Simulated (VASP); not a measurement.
# Cs3Al2 (R-3m) in VASP: single point with PBEsol

Aim: the single point of Cs3Al2 with PBEsol.

Program: VASP 6.6.1. These are calculated values, not measurements. Logs are shortened: lines on timing, memory, paths and dates and some standing lists are left out, and cuts for length are marked.

### 1 The cell of the first run

Symmetry: R-3m, No. 166, trigonal system. The conventional cell has a = 5.831 Å, b = 5.831 Å, c = 18.495 Å, α = 90.00°, β = 90.00°, γ = 120.00°. Cs (site symmetry 3m) has 7 Cs at 3.56 to 4.26 Å and 7 Al at 3.56 to 4.13 Å within 4.7 Å. Cs (site symmetry -3m) has 6 Cs at 3.61 Å and 8 Al at 3.69 to 4.18 Å within 4.7 Å. Al (site symmetry 3m) has 11 Cs at 3.56 to 4.18 Å and 3 Al at 3.58 Å within 4.7 Å.

### 2 Single point, PBEsol

Input file INCAR:

```
PREC     = Accurate       # precision mode
ENCUT    = 520            # plane-wave cutoff, eV
EDIFF    = 1E-6           # SCF threshold, eV
ISMEAR   = 0              # smearing method
SIGMA    = 0.1            # smearing width, eV
LREAL    = F              # projectors in reciprocal space
LASPH    = T              # aspherical terms in the spheres
NELM     = 100            # most SCF steps
ALGO     = Fast           # electronic algorithm
ISIF     = 2              # what is computed and relaxed
LWAVE    = F              # write WAVECAR
LCHARG   = F              # write CHGCAR
GGA      = PS             # functional
NBANDS   = 24             # bands
```

Input file KPOINTS:

```
regular mesh
0
Gamma
  6 6 6
```

Input file POSCAR:

```
Cs3Al2
1.0
    2.9156165120      1.6833319781      6.1648506911
   -2.9156165120      1.6833319781      6.1648506911
    0.0000000000     -3.3666639562      6.1648506911
Cs Al
3 2
Direct
    0.4037685594      0.4037685594      0.4037685594
    0.5962314406      0.5962314406      0.5962314406
    0.0000000000      0.0000000000      0.0000000000
    0.8002301191      0.8002301191      0.8002301191
    0.1997698809      0.1997698809      0.1997698809
```

Potentials or basis: VASP PAW PBE potentials, release 64 (Cs_sv, Al).

On the command line:

```console
> cat potpaw_PBE.64/Cs_sv/POTCAR potpaw_PBE.64/Al/POTCAR > POTCAR
> mpirun -np 1 vasp_std > vasp.out
```

OUTCAR:

```text
PREC = Accurate
   ENCUT = 520
   EDIFF = 1E-6
   ISMEAR = 0
   LREAL = F
   LASPH = T
   NELM = 100
   ISIF = 2
   GGA = PS

 ion  position               nearest neighbor table
   1  0.404  0.404  0.404-
   2  0.596  0.596  0.596-
   3  0.000  0.000  0.000-
   4  0.800  0.800  0.800-
   5  0.200  0.200  0.200-

  LATTYP: Found a trigonal (rhomboedric) cell.
 ALAT       =     7.0242302238
 COS(alpha) =     0.6554174163

  Lattice vectors:

 A1 = (   2.9156165120,   1.6833319781,   6.1648506911)
 A2 = (  -2.9156165120,   1.6833319781,   6.1648506911)
 A3 = (   0.0000000000,  -3.3666639562,   6.1648506911)

Analysis of symmetry for initial positions (statically):
=====================================================================
 Subroutine PRICEL returns:
 Original cell was already a primitive cell.

 Routine SETGRP: Setting up the symmetry group for a
 trigonal (rhombohedral) supercell.

 Subroutine GETGRP returns: Found 12 space group operations
 (whereof 12 operations were pure point group operations)
 out of a pool of 12 trial point group operations.

The static configuration has the point symmetry D_3d.

Analysis of symmetry for dynamics (positions and initial velocities):
=====================================================================
 Subroutine PRICEL returns:
 Original cell was already a primitive cell.

 Routine SETGRP: Setting up the symmetry group for a
 trigonal (rhombohedral) supercell.

 Subroutine GETGRP returns: Found 12 space group operations
 (whereof 12 operations were pure point group operations)
 out of a pool of 12 trial point group operations.

The dynamic configuration has the point symmetry D_3d.

 Subroutine INISYM returns: Found 12 space group operations
 (whereof 12 operations are pure point group operations),
 and found     1 'primitive' translations

----------------------------------------------------------------------------------------

                                     Primitive cell

  volume of cell :     181.5407

  direct lattice vectors                    reciprocal lattice vectors
     2.915616512  1.683331978  6.164850691     0.171490317  0.099009981  0.054069977
    -2.915616512  1.683331978  6.164850691    -0.171490317  0.099009981  0.054069977
     0.000000000 -3.366663956  6.164850691     0.000000000 -0.198019961  0.054069977

  length of vectors
     7.024230224  7.024230224  7.024230224     0.205269256  0.205269256  0.205269256

  position of ions in fractional coordinates (direct lattice)
     0.403768559  0.403768559  0.403768559
     0.596231441  0.596231441  0.596231441
     0.000000000  0.000000000  0.000000000
     0.800230119  0.800230119  0.800230119
     0.199769881  0.199769881  0.199769881

  ion indices of the primitive-cell ions
   primitive index   ion index
                 1           1
                 2           2
                 3           3
                 4           4
                 5           5

----------------------------------------------------------------------------------------

 KPOINTS: regular mesh

Automatic generation of k-mesh.
 Grid dimensions read from file:
 generate k-points for:    6    6    6

 Generating k-lattice:

  Cartesian coordinates                     Fractional coordinates (reciprocal lattice)
     0.028581720  0.016501663  0.009011663     0.166666667  0.000000000  0.000000000
    -0.028581720  0.016501663  0.009011663     0.000000000  0.166666667  0.000000000
     0.000000000 -0.033003327  0.009011663     0.000000000  0.000000000  0.166666667

  Length of vectors
     0.034211543  0.034211543  0.034211543

  Shift w.r.t. Gamma in fractional coordinates (k-lattice)
     0.000000000  0.000000000  0.000000000

 Subroutine IBZKPT returns following result:
 ===========================================

 Found     32 irreducible k-points:

 Following reciprocal coordinates:
            Coordinates               Weight
  0.000000  0.000000  0.000000      1.000000
  0.166667  0.000000 -0.000000      6.000000
  0.333333  0.000000 -0.000000      6.000000
  0.500000  0.000000 -0.000000      3.000000
  0.166667  0.166667 -0.000000      6.000000
  0.333333  0.166667 -0.000000     12.000000
[... 16 lines left out ...]
  0.500000  0.500000  0.166667      6.000000
 -0.333333  0.500000  0.166667     12.000000
 [... further k-points ...]
   k-points           NKPTS =     32   k-points in BZ     NKDIM =     32   number of bands    NBANDS=     24
   number of dos      NEDOS =    301   number of ions     NIONS =      5
   total plane-waves  NPLWV = 157464
   dimension x,y,z NGX =    54 NGY =   54 NGZ =   54
   dimension x,y,z NGXF=   108 NGYF=  108 NGZF=  108
   ions per type =               3   2
   NGX,Y,Z   is equivalent  to a cutoff of  12.78, 12.78, 12.78 a.u.
   NGXF,Y,Z  is equivalent  to a cutoff of  25.56, 25.56, 25.56 a.u.
 SYSTEM =  unknown system
   PREC   = accura    normal or accurate (medium, high low for compatibility)
   ISTART =      0    job   : 0-new  1-cont  2-samecut
   ICHARG =      2    charge: 1-file 2-atom 10-const
   ISPIN  =      1    spin polarized calculation?
   LNONCOLLINEAR =      F non collinear calculations
   LSORBIT =      F    spin-orbit coupling
   LASPH  =      T    aspherical Exc in radial PAW
   ENCUT  =  520.0 eV  38.22 Ry    6.18 a.u.  13.06 13.06 13.06*2*pi/ulx,y,z
   NELM   =    100;   NELMIN=  2; NELMDL= -5     # of ELM steps
   EDIFF  = 0.1E-05   stopping-criterion for ELM
   LREAL  =      F    real-space projection
   EDIFFG = 0.1E-04   stopping-criterion for IOM
   NSW    =      0    number of steps for IOM
   IBRION =     -1    ionic relax: 0-MD 1-quasi-New 2-CG
   NFREE  =      0    steps in history (QN), initial steepest desc. (CG)
   ISIF   =      2    stress and relaxation
   ISYM   =      2    0-nonsym 1-usesym 2-fastsym
   POTIM  = 0.5000    time-step for ionic-motion
   TEBEG  =    0.0;   TEEND  =   0.0 temperature during run
   PSTRESS=    0.0 pullay stress
   NELECT =      33.0000    total number of electrons
   NUPDOWN=      -1.0000    fix difference up-down
   EMIN   =  10.00;   EMAX   =-10.00  energy-range for DOS
   EFERMI =   0.00;   METHOD = LEGACY
   ISMEAR =     0;   SIGMA  =   0.10  broadening in eV -4-tet -1-fermi 0-gaus
   EFERMI_NEDOS =   21; number of points for ismear=-14 and -15
   IALGO  =     68    algorithm
   IMIX   =      4    mixing-type and parameters
     AMIX     =   0.40;   BMIX     =  1.00
     AMIX_MAG =   1.60;   BMIX_MAG =  1.00
  volume/ion in A,a.u.               =      36.31       245.02
  Fermi-wavevector in a.u.,A,eV,Ry     =   0.927374  1.752482 11.701312  0.860022
  Thomas-Fermi vector in A             =   2.053437
   LORBIT       =      0    0 simple, 1 ext, 2 COOP (PROOUT), +10 PAW based schemes
   GGA     = PS    functional components
   LHFCALC =     F    Hartree Fock is set to
   AEXX    =    0.0000 exact exchange contribution
   IVDW    =     0    specifies the selected vdW correction
   LEPSILON=     F    determine dielectric tensor
   LRPA    =     F    only Hartree local field effects (RPA)
 non-spin polarized calculation
 RMM-DIIS sequential band-by-band and
 Gauss-broadening in eV      SIGMA  =   0.10
  energy-cutoff  :      520.00
  volume of cell :      181.54
 maximum number of plane-waves:      4904
 NGX is ok and might be reduce to    54
   NGX = 27   NGY = 27   NGZ = 27

 number of electron      33.0000001 magnetization

 Free energy of the ion-electron system (eV)
  ---------------------------------------------------
  ext. energy  EPLUGINS =         0.00000000
  ---------------------------------------------------
  free energy    TOTEN  =        -8.73434231 eV

  energy without entropy =       -8.71581126  energy(sigma->0) =       -8.72507678

 E-fermi :   3.4293     XC(G=0):  -8.7731

 val. band max:        3.3999361392   @ k =   0.5000   0.3333   0.1667
 cond. band min:       3.4320133321   @ k =  -0.3333   0.1667   0.1667
 fundamental gap:      0.0320771929
 Fermi energy:         3.4293054160

 k-point     1 :       0.0000    0.0000    0.0000
  band No.  band energies     occupation
      1     -19.9363      2.00000
      2     -19.3303      2.00000
      3     -19.2997      2.00000
      4      -7.3136      2.00000
      5      -7.3136      2.00000
      6      -7.0654      2.00000
[... 16 lines left out ...]
     23       6.6927      0.00000
     24       6.6927      0.00000

 k-point     2 :       0.1667    0.0000   -0.0000
  band No.  band energies     occupation
      1     -19.9052      2.00000
      2     -19.3666      2.00000
      3     -19.2983      2.00000
      4      -7.4041      2.00000
      5      -7.3835      2.00000
      6      -6.9836      2.00000
[... 16 lines left out ...]
     23       6.8233      0.00000
     24       6.9312      0.00000

 k-point     3 :       0.3333    0.0000   -0.0000
  band No.  band energies     occupation
      1     -19.8277      2.00000
      2     -19.4481      2.00000
      3     -19.3019      2.00000
      4      -7.5309      2.00000
      5      -7.4985      2.00000
      6      -6.8825      2.00000
[... 16 lines left out ...]
     23       6.4943      0.00000
     24       7.0975      0.00000

 k-point     4 :       0.5000    0.0000   -0.0000
  band No.  band energies     occupation
      1     -19.7726      2.00000
      2     -19.5045      2.00000
      3     -19.3045      2.00000
      4      -7.5800      2.00000
      5      -7.5479      2.00000
      6      -6.8638      2.00000
[... 16 lines left out ...]
     23       7.1619      0.00000
     24       7.2221      0.00000

 k-point     5 :       0.1667    0.1667   -0.0000
  band No.  band energies     occupation
      1     -19.9029      2.00000
      2     -19.3738      2.00000
      3     -19.2937      2.00000
      4      -7.4087      2.00000
      5      -7.3538      2.00000
      6      -6.9973      2.00000
[... 16 lines left out ...]
     23       6.6111      0.00000
     24       7.2161      0.00000

 k-point     6 :       0.3333    0.1667   -0.0000
  band No.  band energies     occupation
      1     -19.8474      2.00000
      2     -19.4236      2.00000
      3     -19.3054      2.00000
      4      -7.5284      2.00000
      5      -7.4123      2.00000
      6      -6.8936      2.00000
[... 16 lines left out ...]
     23       6.6093      0.00000
     24       6.9036      0.00000
[... 379 lines left out ...]
 k-point    21 :      -0.3333    0.3333    0.1667
  band No.  band energies     occupation
      1     -19.7735      2.00000
      2     -19.4828      2.00000
      3     -19.3266      2.00000
      4      -7.6245      2.00000
      5      -7.4661      2.00000
      6      -6.9395      2.00000
[... 16 lines left out ...]
     23       6.7481      0.00000
     24       6.7755      0.00000

 k-point    22 :      -0.1667    0.3333    0.1667
  band No.  band energies     occupation
      1     -19.7829      2.00000
      2     -19.4653      2.00000
      3     -19.3340      2.00000
      4      -7.5921      2.00000
      5      -7.4909      2.00000
      6      -6.9519      2.00000
[... 16 lines left out ...]
     23       6.5849      0.00000
     24       6.8020      0.00000

 k-point    23 :       0.5000    0.5000    0.1667
  band No.  band energies     occupation
      1     -19.8159      2.00000
      2     -19.4491      2.00000
      3     -19.3149      2.00000
      4      -7.5531      2.00000
      5      -7.4285      2.00000
      6      -6.9108      2.00000
[... 16 lines left out ...]
     23       6.4312      0.00000
     24       6.6474      0.00000

 k-point    24 :      -0.3333    0.5000    0.1667
  band No.  band energies     occupation
      1     -19.7756      2.00000
      2     -19.4673      2.00000
      3     -19.3404      2.00000
      4      -7.6324      2.00000
      5      -7.4416      2.00000
      6      -6.9244      2.00000
[... 16 lines left out ...]
     23       6.4970      0.00000
     24       6.6820      0.00000

 [... further k-points ...]
[... 5 lines left out ...]
  --------------------------------------------------------------------------------------
  -------------------------------------------------------------------------------------
  Total        0.4119542      0.4119542      2.8242370      0.0000000      0.0000000      0.0000000
  in kB        3.6356792      3.6356792     24.9251475      0.0000000      0.0000000      0.0000000
  external PRESSURE =      10.7321686 kB  Pullay stress =       0.0000000 kB

 VOLUME and BASIS-vectors are now :
 -----------------------------------------------------------------------------
  energy-cutoff  :      520.00
  volume of cell :      181.54
      direct lattice vectors                 reciprocal lattice vectors
     2.915616512  1.683331978  6.164850691     0.171490317  0.099009981  0.054069977
    -2.915616512  1.683331978  6.164850691    -0.171490317  0.099009981  0.054069977
     0.000000000 -3.366663956  6.164850691     0.000000000 -0.198019961  0.054069977

 POSITION                                       TOTAL-FORCE (eV/Angst)
 -----------------------------------------------------------------------------------
      0.00000      0.00000      7.46752         0.000000      0.000000      0.247442
      0.00000      0.00000     11.02703         0.000000     -0.000000     -0.247442
      0.00000      0.00000      0.00000         0.000000     -0.000000      0.000000
      0.00000      0.00000     14.79990         0.000000     -0.000000      0.520916
      0.00000      0.00000      3.69465         0.000000      0.000000     -0.520916
 -----------------------------------------------------------------------------------
    total drift:                                0.000000      0.000000     -0.000000

  FREE ENERGIE OF THE ION-ELECTRON SYSTEM (eV)
  ---------------------------------------------------
  free  energy   TOTEN  =        -8.7343423076 eV

  energy  without entropy=       -8.7158112598  energy(sigma->0) =       -8.72507678
```

Wall time 9.5 min (1 thread of Oxide Virtual Turin-like, shared host); peak memory 0.4 GiB.

Results:

* Free energy: -8.7343 eV
* Pressure: 1.1 GPa
* Largest force: 0.521 eV/Å
* Band gap on the k mesh: zero (an odd number of electrons rules out a gap without spin polarisation)

Forces on the atoms (eV/Å):
```
Cs   0.000  0.000  0.247
Cs   0.000  0.000 -0.247
Cs   0.000  0.000  0.000
Al   0.000  0.000  0.521
Al   0.000  0.000 -0.521
```

Levels at points of the mesh, in eV from the Fermi level:
```
           k point  band 14  band 15  band 16  band 17  band 18  band 19
(0.00, 0.00, 0.00)    -2.58    -0.86    -0.86     0.36     0.98     1.20
(0.50, 0.00, 0.00)    -3.70    -0.67    -0.57     0.23     1.10     1.23
(0.50, 0.50, 0.00)    -3.82    -0.68    -0.23    -0.04     0.65     1.37
(0.50, 0.50, 0.50)    -2.82    -0.31    -0.31    -0.28     0.30     0.61
```

Caveat: the PAW data sets were made with another functional, which shifts forces and pressure a little; spin-orbit coupling is left out, which moves the levels of the heavy elements.
